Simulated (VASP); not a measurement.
# MnAs: structure and properties in VASP, part 4 of 13

Aim: relax MnAs with LDA + U, compute its properties on that cell and hold them against experiment. The start is a computed cell from the Materials Project.

VASP 6.6.1, plane waves and PAW; the level of theory is named at each step.

Still holding for the runs below: A U on the itinerant d states of such a compound is hard to justify; it moves the bands at the Fermi level and favours large moments.

So far, largest spin moment in the PAW sphere (μB): step 2 (magnetic order: ferromagnetic) 4.17; step 3 (magnetic order: antiferromagnetic within the cell) 4.14; step 4 (magnetic order: antiferromagnetic, q = (0, 0, 1/2)) 4.14.

## Step 5: Magnetic order: antiferromagnetic, q = (1/2, 1/2, 1/2)

Level of this step: LDA, DFT+U (Mn d 5 eV), spin-polarised from an antiferromagnetic start; plane waves and PAW (Mn_pv, As) (VASP).

Next, a pattern with opposite moments, which needs a doubled cell; q is given in the reciprocal vectors of the primitive cell.

INCAR

```
SYSTEM = MnAs
PREC = Accurate
ENCUT = 400
EDIFF = 1E-06
NELM = 100
ISMEAR = 0
SIGMA = 0.05
LREAL = .FALSE.
ALGO = Normal
GGA = CA
NBANDS = 48
ISPIN = 2
MAGMOM = 4 -4 4 -4 0 0 0 0
LDAU = .TRUE.
LDAUTYPE = 2
LDAUL = 2 -1
LDAUU = 5 0
LDAUJ = 0 0
LDAUPRINT = 1
LASPH = .TRUE.
LMAXMIX = 4
LORBIT = 11
LWAVE = .FALSE.
LCHARG = .FALSE.
KPAR = 8
ISIF = 2
```

POSCAR

```
MnAs
1.0
    7.4949679480      0.0000000000      0.0000000000
    1.8737419870      3.2454163217      0.0000000000
    3.7474839740      0.0000000000      5.7162292751
Mn As
4 4
Direct
    0.0000000000      0.0000000000      0.0000000000
    0.5000000000      0.0000000000      0.0000000000
    0.7500000000      0.0000000000      0.5000000000
    0.2500000000      0.0000000000      0.5000000000
    0.7916666700      0.3333333300      0.7500000000
    0.2916666700      0.3333333300      0.7500000000
    0.7083333300      0.6666666700      0.2500000000
    0.2083333300      0.6666666700      0.2500000000
```

KPOINTS

```
Automatic mesh
0
Gamma
7 7 7
0 0 0
```

PAW data sets: Mn_pv and As (LDA family, release 64).

Launch:

```sh
mpirun -np 8 vasp_std
```

Log:

```text
[... set-up lines as in an earlier step ...]
 entering main loop
       N       E                     dE             d eps       ncg     rms          rms(c)
DAV:   1     0.715125195311E+03    0.71513E+03   -0.33837E+04 14248   0.135E+03
DAV:   2     0.119403746277E+02   -0.70318E+03   -0.67583E+03 12696   0.418E+02
DAV:   3    -0.473745540087E+02   -0.59315E+02   -0.57179E+02 15592   0.125E+02
DAV:   4    -0.496746943529E+02   -0.23001E+01   -0.22860E+01 14072   0.226E+01
DAV:   5    -0.497115056631E+02   -0.36811E-01   -0.36803E-01 14408   0.344E+00    0.222E+01
DAV:   6    -0.502980840283E+02   -0.58658E+00   -0.63069E+01 13960   0.721E+01    0.303E+01
DAV:   7    -0.500550768075E+02    0.24301E+00   -0.12382E+01 13080   0.283E+01    0.109E+01
DAV:   8    -0.500335509116E+02    0.21526E-01   -0.14130E+00 15552   0.848E+00    0.624E+00
DAV:   9    -0.500075053339E+02    0.26046E-01   -0.21297E-01 15728   0.345E+00    0.221E+00
DAV:  10    -0.500204092865E+02   -0.12904E-01   -0.47723E-02 15472   0.181E+00    0.790E-01
DAV:  11    -0.500221519584E+02   -0.17427E-02   -0.15479E-02 16080   0.683E-01    0.303E-01
DAV:  12    -0.500227392132E+02   -0.58725E-03   -0.75191E-04 14000   0.173E-01    0.126E-01
DAV:  13    -0.500228711042E+02   -0.13189E-03   -0.23571E-04 15544   0.879E-02    0.395E-02
DAV:  14    -0.500228764811E+02   -0.53769E-05   -0.39557E-05 12496   0.474E-02    0.288E-02
DAV:  15    -0.500228808628E+02   -0.43817E-05   -0.18176E-05 14896   0.280E-02    0.118E-02
DAV:  16    -0.500228813172E+02   -0.45448E-06   -0.26793E-06 11736   0.102E-02
   1 F= -.50022881E+02 E0= -.50020606E+02  d E =-.455092E-02  mag=     0.0000
```

The job ended after 2.6 min (8 MPI ranks of Intel Xeon Platinum 8375C at 2.90GHz (Ice Lake), shared host; peak memory 3.8 GiB; 19 min of CPU time).

From OUTCAR (step 5):

```text
   k-points           NKPTS =     64   k-points in BZ     NKDIM =     64   number of bands    NBANDS=     48

   ENCUT  =  400.0 eV  29.40 Ry    5.42 a.u.  12.22  6.11 11.15*2*pi/ulx,y,z

   NELECT =      72.0000    total number of electrons

atom =   1  type =  1  l = 2

 onsite density matrix

spin component  1

  0.9094 -0.0025  0.0022  0.0201  0.0034
 -0.0025  0.8994 -0.0001  0.0032  0.0172
  0.0022 -0.0001  0.9184  0.0002 -0.0013
  0.0201  0.0032  0.0002  0.8957 -0.0025
  0.0034  0.0172 -0.0013 -0.0025  0.9133

spin component  2

  0.0753 -0.0042 -0.0027 -0.0627  0.0039
 -0.0042  0.1264 -0.0010  0.0050 -0.0675
 -0.0027 -0.0010  0.0521  0.0017  0.0016
 -0.0627  0.0050  0.0017  0.1206 -0.0042
  0.0039 -0.0675  0.0016 -0.0042  0.0798

 occupancies and eigenvectors

  o =  0.0310  v =  0.0000  0.0000  0.0000  0.0000  0.0000 -0.7098  0.2843 -0.0711 -0.4923  0.4098      0.0000  0.0000  0.0000  0.0000  0.0000  0.0000  0.0000  0.0000  0.0000  0.0000
  o =  0.0318  v =  0.0000  0.0000  0.0000  0.0000  0.0000  0.4063  0.5049  0.0000  0.2915  0.7036      0.0000  0.0000  0.0000  0.0000  0.0000  0.0000  0.0000  0.0000  0.0000  0.0000
  o =  0.0521  v =  0.0000  0.0000  0.0000  0.0000  0.0000  0.0350 -0.0332 -0.9970  0.0574 -0.0202      0.0000  0.0000  0.0000  0.0000  0.0000  0.0000  0.0000  0.0000  0.0000  0.0000
  o =  0.1597  v =  0.0000  0.0000  0.0000  0.0000  0.0000  0.4949  0.4100 -0.0314 -0.7101 -0.2858      0.0000  0.0000  0.0000  0.0000  0.0000  0.0000  0.0000  0.0000  0.0000  0.0000
  o =  0.1795  v =  0.0000  0.0000  0.0000  0.0000  0.0000 -0.2915  0.7036  0.0000  0.4063 -0.5049      0.0000  0.0000  0.0000  0.0000  0.0000  0.0000  0.0000  0.0000  0.0000  0.0000
  o =  0.8781  v = -0.5126 -0.4027  0.0331  0.6974  0.2959  0.0000  0.0000  0.0000  0.0000  0.0000      0.0000  0.0000  0.0000  0.0000  0.0000  0.0000  0.0000  0.0000  0.0000  0.0000
  o =  0.8910  v =  0.2726 -0.7260  0.0000 -0.4191  0.4722  0.0000  0.0000  0.0000  0.0000  0.0000      0.0000  0.0000  0.0000  0.0000  0.0000  0.0000  0.0000  0.0000  0.0000  0.0000
  o =  0.9176  v =  0.2331 -0.1181 -0.9337  0.2046 -0.1346  0.0000  0.0000  0.0000  0.0000  0.0000      0.0000  0.0000  0.0000  0.0000  0.0000  0.0000  0.0000  0.0000  0.0000  0.0000
  o =  0.9241  v =  0.6580 -0.2719  0.3566  0.4709 -0.3799  0.0000  0.0000  0.0000  0.0000  0.0000      0.0000  0.0000  0.0000  0.0000  0.0000  0.0000  0.0000  0.0000  0.0000  0.0000
  o =  0.9255  v = -0.4191 -0.4722  0.0000 -0.2726 -0.7260  0.0000  0.0000  0.0000  0.0000  0.0000      0.0000  0.0000  0.0000  0.0000  0.0000  0.0000  0.0000  0.0000  0.0000  0.0000

atom =   2  type =  1  l = 2

 onsite density matrix

spin component  1

spin component  2

 occupancies and eigenvectors

  o =  0.0310  v = -0.7098  0.2843 -0.0711 -0.4923  0.4098  0.0000  0.0000  0.0000  0.0000  0.0000      0.0000  0.0000  0.0000  0.0000  0.0000  0.0000  0.0000  0.0000  0.0000  0.0000
  o =  0.0318  v =  0.4063  0.5049  0.0000  0.2915  0.7036  0.0000  0.0000  0.0000  0.0000  0.0000      0.0000  0.0000  0.0000  0.0000  0.0000  0.0000  0.0000  0.0000  0.0000  0.0000
  o =  0.0521  v =  0.0350 -0.0332 -0.9970  0.0574 -0.0202  0.0000  0.0000  0.0000  0.0000  0.0000      0.0000  0.0000  0.0000  0.0000  0.0000  0.0000  0.0000  0.0000  0.0000  0.0000
  o =  0.1597  v =  0.4949  0.4100 -0.0314 -0.7101 -0.2858  0.0000  0.0000  0.0000  0.0000  0.0000      0.0000  0.0000  0.0000  0.0000  0.0000  0.0000  0.0000  0.0000  0.0000  0.0000
  o =  0.1795  v = -0.2915  0.7036  0.0000  0.4063 -0.5049  0.0000  0.0000  0.0000  0.0000  0.0000      0.0000  0.0000  0.0000  0.0000  0.0000  0.0000  0.0000  0.0000  0.0000  0.0000
  o =  0.8781  v =  0.0000  0.0000  0.0000  0.0000  0.0000 -0.5126 -0.4027  0.0331  0.6974  0.2959      0.0000  0.0000  0.0000  0.0000  0.0000  0.0000  0.0000  0.0000  0.0000  0.0000
[...]
occupancies and eigenvectors

  o =  0.0310  v = -0.7098 -0.2843 -0.0711  0.4923  0.4098  0.0000  0.0000  0.0000  0.0000  0.0000      0.0000  0.0000  0.0000  0.0000  0.0000  0.0000  0.0000  0.0000  0.0000  0.0000
  o =  0.0318  v =  0.4063 -0.5049  0.0000 -0.2915  0.7036  0.0000  0.0000  0.0000  0.0000  0.0000      0.0000  0.0000  0.0000  0.0000  0.0000  0.0000  0.0000  0.0000  0.0000  0.0000
  o =  0.0521  v =  0.0350  0.0332 -0.9970 -0.0574 -0.0202  0.0000  0.0000  0.0000  0.0000  0.0000      0.0000  0.0000  0.0000  0.0000  0.0000  0.0000  0.0000  0.0000  0.0000  0.0000
  o =  0.1597  v =  0.4949 -0.4100 -0.0314  0.7101 -0.2858  0.0000  0.0000  0.0000  0.0000  0.0000      0.0000  0.0000  0.0000  0.0000  0.0000  0.0000  0.0000  0.0000  0.0000  0.0000
  o =  0.1795  v = -0.2915 -0.7036  0.0000 -0.4063 -0.5049  0.0000  0.0000  0.0000  0.0000  0.0000      0.0000  0.0000  0.0000  0.0000  0.0000  0.0000  0.0000  0.0000  0.0000  0.0000
  o =  0.8781  v =  0.0000  0.0000  0.0000  0.0000  0.0000 -0.5126  0.4027  0.0331 -0.6974  0.2959      0.0000  0.0000  0.0000  0.0000  0.0000  0.0000  0.0000  0.0000  0.0000  0.0000
  o =  0.8910  v =  0.0000  0.0000  0.0000  0.0000  0.0000  0.2726  0.7260  0.0000  0.4191  0.4722      0.0000  0.0000  0.0000  0.0000  0.0000  0.0000  0.0000  0.0000  0.0000  0.0000
  o =  0.9176  v =  0.0000  0.0000  0.0000  0.0000  0.0000  0.2331  0.1181 -0.9337 -0.2046 -0.1346      0.0000  0.0000  0.0000  0.0000  0.0000  0.0000  0.0000  0.0000  0.0000  0.0000
  o =  0.9241  v =  0.0000  0.0000  0.0000  0.0000  0.0000  0.6580  0.2719  0.3566 -0.4709 -0.3799      0.0000  0.0000  0.0000  0.0000  0.0000  0.0000  0.0000  0.0000  0.0000  0.0000
  o =  0.9255  v =  0.0000  0.0000  0.0000  0.0000  0.0000 -0.4191  0.4722  0.0000  0.2726 -0.7260      0.0000  0.0000  0.0000  0.0000  0.0000  0.0000  0.0000  0.0000  0.0000  0.0000

 E-fermi :   6.4845

 spin component 1
 k-point     1 :       0.0000    0.0000    0.0000
  band No.  band energies     occupation
    ...
     29       2.8188      1.00000
     30       4.7543      1.00000
     31       4.7763      1.00000
     32       5.5855      1.00000
     33       5.7639      1.00000
     34       6.7908      0.00000
     35       7.1096      0.00000
     36       7.1342      0.00000
     37       7.3427      0.00000
     38       7.7579      0.00000
    ...

 k-point     2 :       0.1429    0.0000    0.0000
  band No.  band energies     occupation
    ...
     30       4.7234      1.00000
     31       4.7505      1.00000
     32       5.5748      1.00000
     33       5.6134      1.00000
     34       6.4508      0.82982
     35       6.6018      0.00045
     36       7.1924      0.00000
     37       7.2647      0.00000
     38       7.7581      0.00000
     39       7.9646      0.00000
    ...

  Total        0.8625657      1.6003052      3.8341428      0.6389011      0.0000000     -0.0000000
  in kB        9.9392344     18.4401118     44.1803381      7.3619758      0.0000000     -0.0000000
  external PRESSURE =      24.1865614 kB  Pullay stress =       0.0000000 kB

 POSITION                                       TOTAL-FORCE (eV/Angst)
 -----------------------------------------------------------------------------------
      0.00000      0.00000      0.00000        -0.178165      0.102864     -0.116851
      3.74748      0.00000      0.00000        -0.178165      0.102864     -0.116851
      7.49497      0.00000      2.85811        -0.178165      0.102864      0.116851
      3.74748      0.00000      2.85811        -0.178165      0.102864      0.116851
      9.36871      1.08181      4.28717         0.192226     -0.110982     -0.000000
      5.62123      1.08181      4.28717         0.192226     -0.110982     -0.000000
      7.49497      2.16361      1.42906         0.164105     -0.094746     -0.000000
      3.74748      2.16361      1.42906         0.164105     -0.094746     -0.000000
 -----------------------------------------------------------------------------------
    total drift:                                0.000162     -0.000094     -0.000000

  FREE ENERGIE OF THE ION-ELECTRON SYSTEM (eV)
  ---------------------------------------------------
  free  energy   TOTEN  =       -50.0228813172 eV

  energy  without entropy=      -50.0183303963  energy(sigma->0) =      -50.02060586

 magnetization (x)
# of ion       s       p       d       tot
------------------------------------------
    1        0.025   0.026   4.073   4.124
    2       -0.025  -0.026  -4.073  -4.124
    3        0.025   0.026   4.073   4.124
    4       -0.025  -0.026  -4.073  -4.124
    5        0.000   0.000   0.000   0.000
    6        0.000   0.000   0.000   0.000
    7        0.004  -0.102   0.003  -0.094
    8       -0.004   0.102  -0.003   0.094
--------------------------------------------------
tot          0.000   0.000   0.000   0.000

[... 15 further parts left out ...]
```

At this level the cell is under a pressure of 2.4 GPa, so at these settings it is away from equilibrium.

Numbers from this step:

```
irreducible k-points    : 64
symmetry operations     : 4
free energy (TOTEN)     : -50.0229 eV
energy at zero smearing : -50.0206 eV
Fermi energy            : 6.484 eV
pressure                : 2.419 GPa
```

Spin moment in the PAW sphere by atom:

```csv
atom,spin moment in the PAW sphere (μB)
Mn1,4.12
Mn2,-4.12
Mn3,4.12
Mn4,-4.12
As5,0.00
As6,0.00
As7,-0.09
As8,0.09
```

Force by atom:

```csv
atom,x (eV/Å),y (eV/Å),z (eV/Å),size
Mn1,-0.178,0.103,-0.117,0.237
Mn2,-0.178,0.103,-0.117,0.237
Mn3,-0.178,0.103,0.117,0.237
Mn4,-0.178,0.103,0.117,0.237
As5,0.192,-0.111,0.000,0.222
As6,0.192,-0.111,0.000,0.222
As7,0.164,-0.095,0.000,0.189
As8,0.164,-0.095,0.000,0.189
```

The energy lies +70.6 meV an atom from the first pattern. The run ends antiferromagnetic with a largest moment of 4.12 μB, and the mesh shows no gap.

[end of part 4 of 13]

[Lines on the potential files, build, host, timing and source positions are cut from VASP's logs without a mark.]

[Logs are printed without paths, hosts, clocks, repeated set-up lines and the standing remarks that a program may print on its own settings, such as how far it seeks lower states.]

[Hosts, paths, dates, database ids (printed as entryN), source tags and the programs' standing remarks are cut or masked in the printed files.]

[A measured line is paired with the nearest computed mode of its activity, which favours agreement.]

[In band tables of VASP the shares of atoms and orbitals are scaled to a sum of 1 inside the atoms' spheres.]
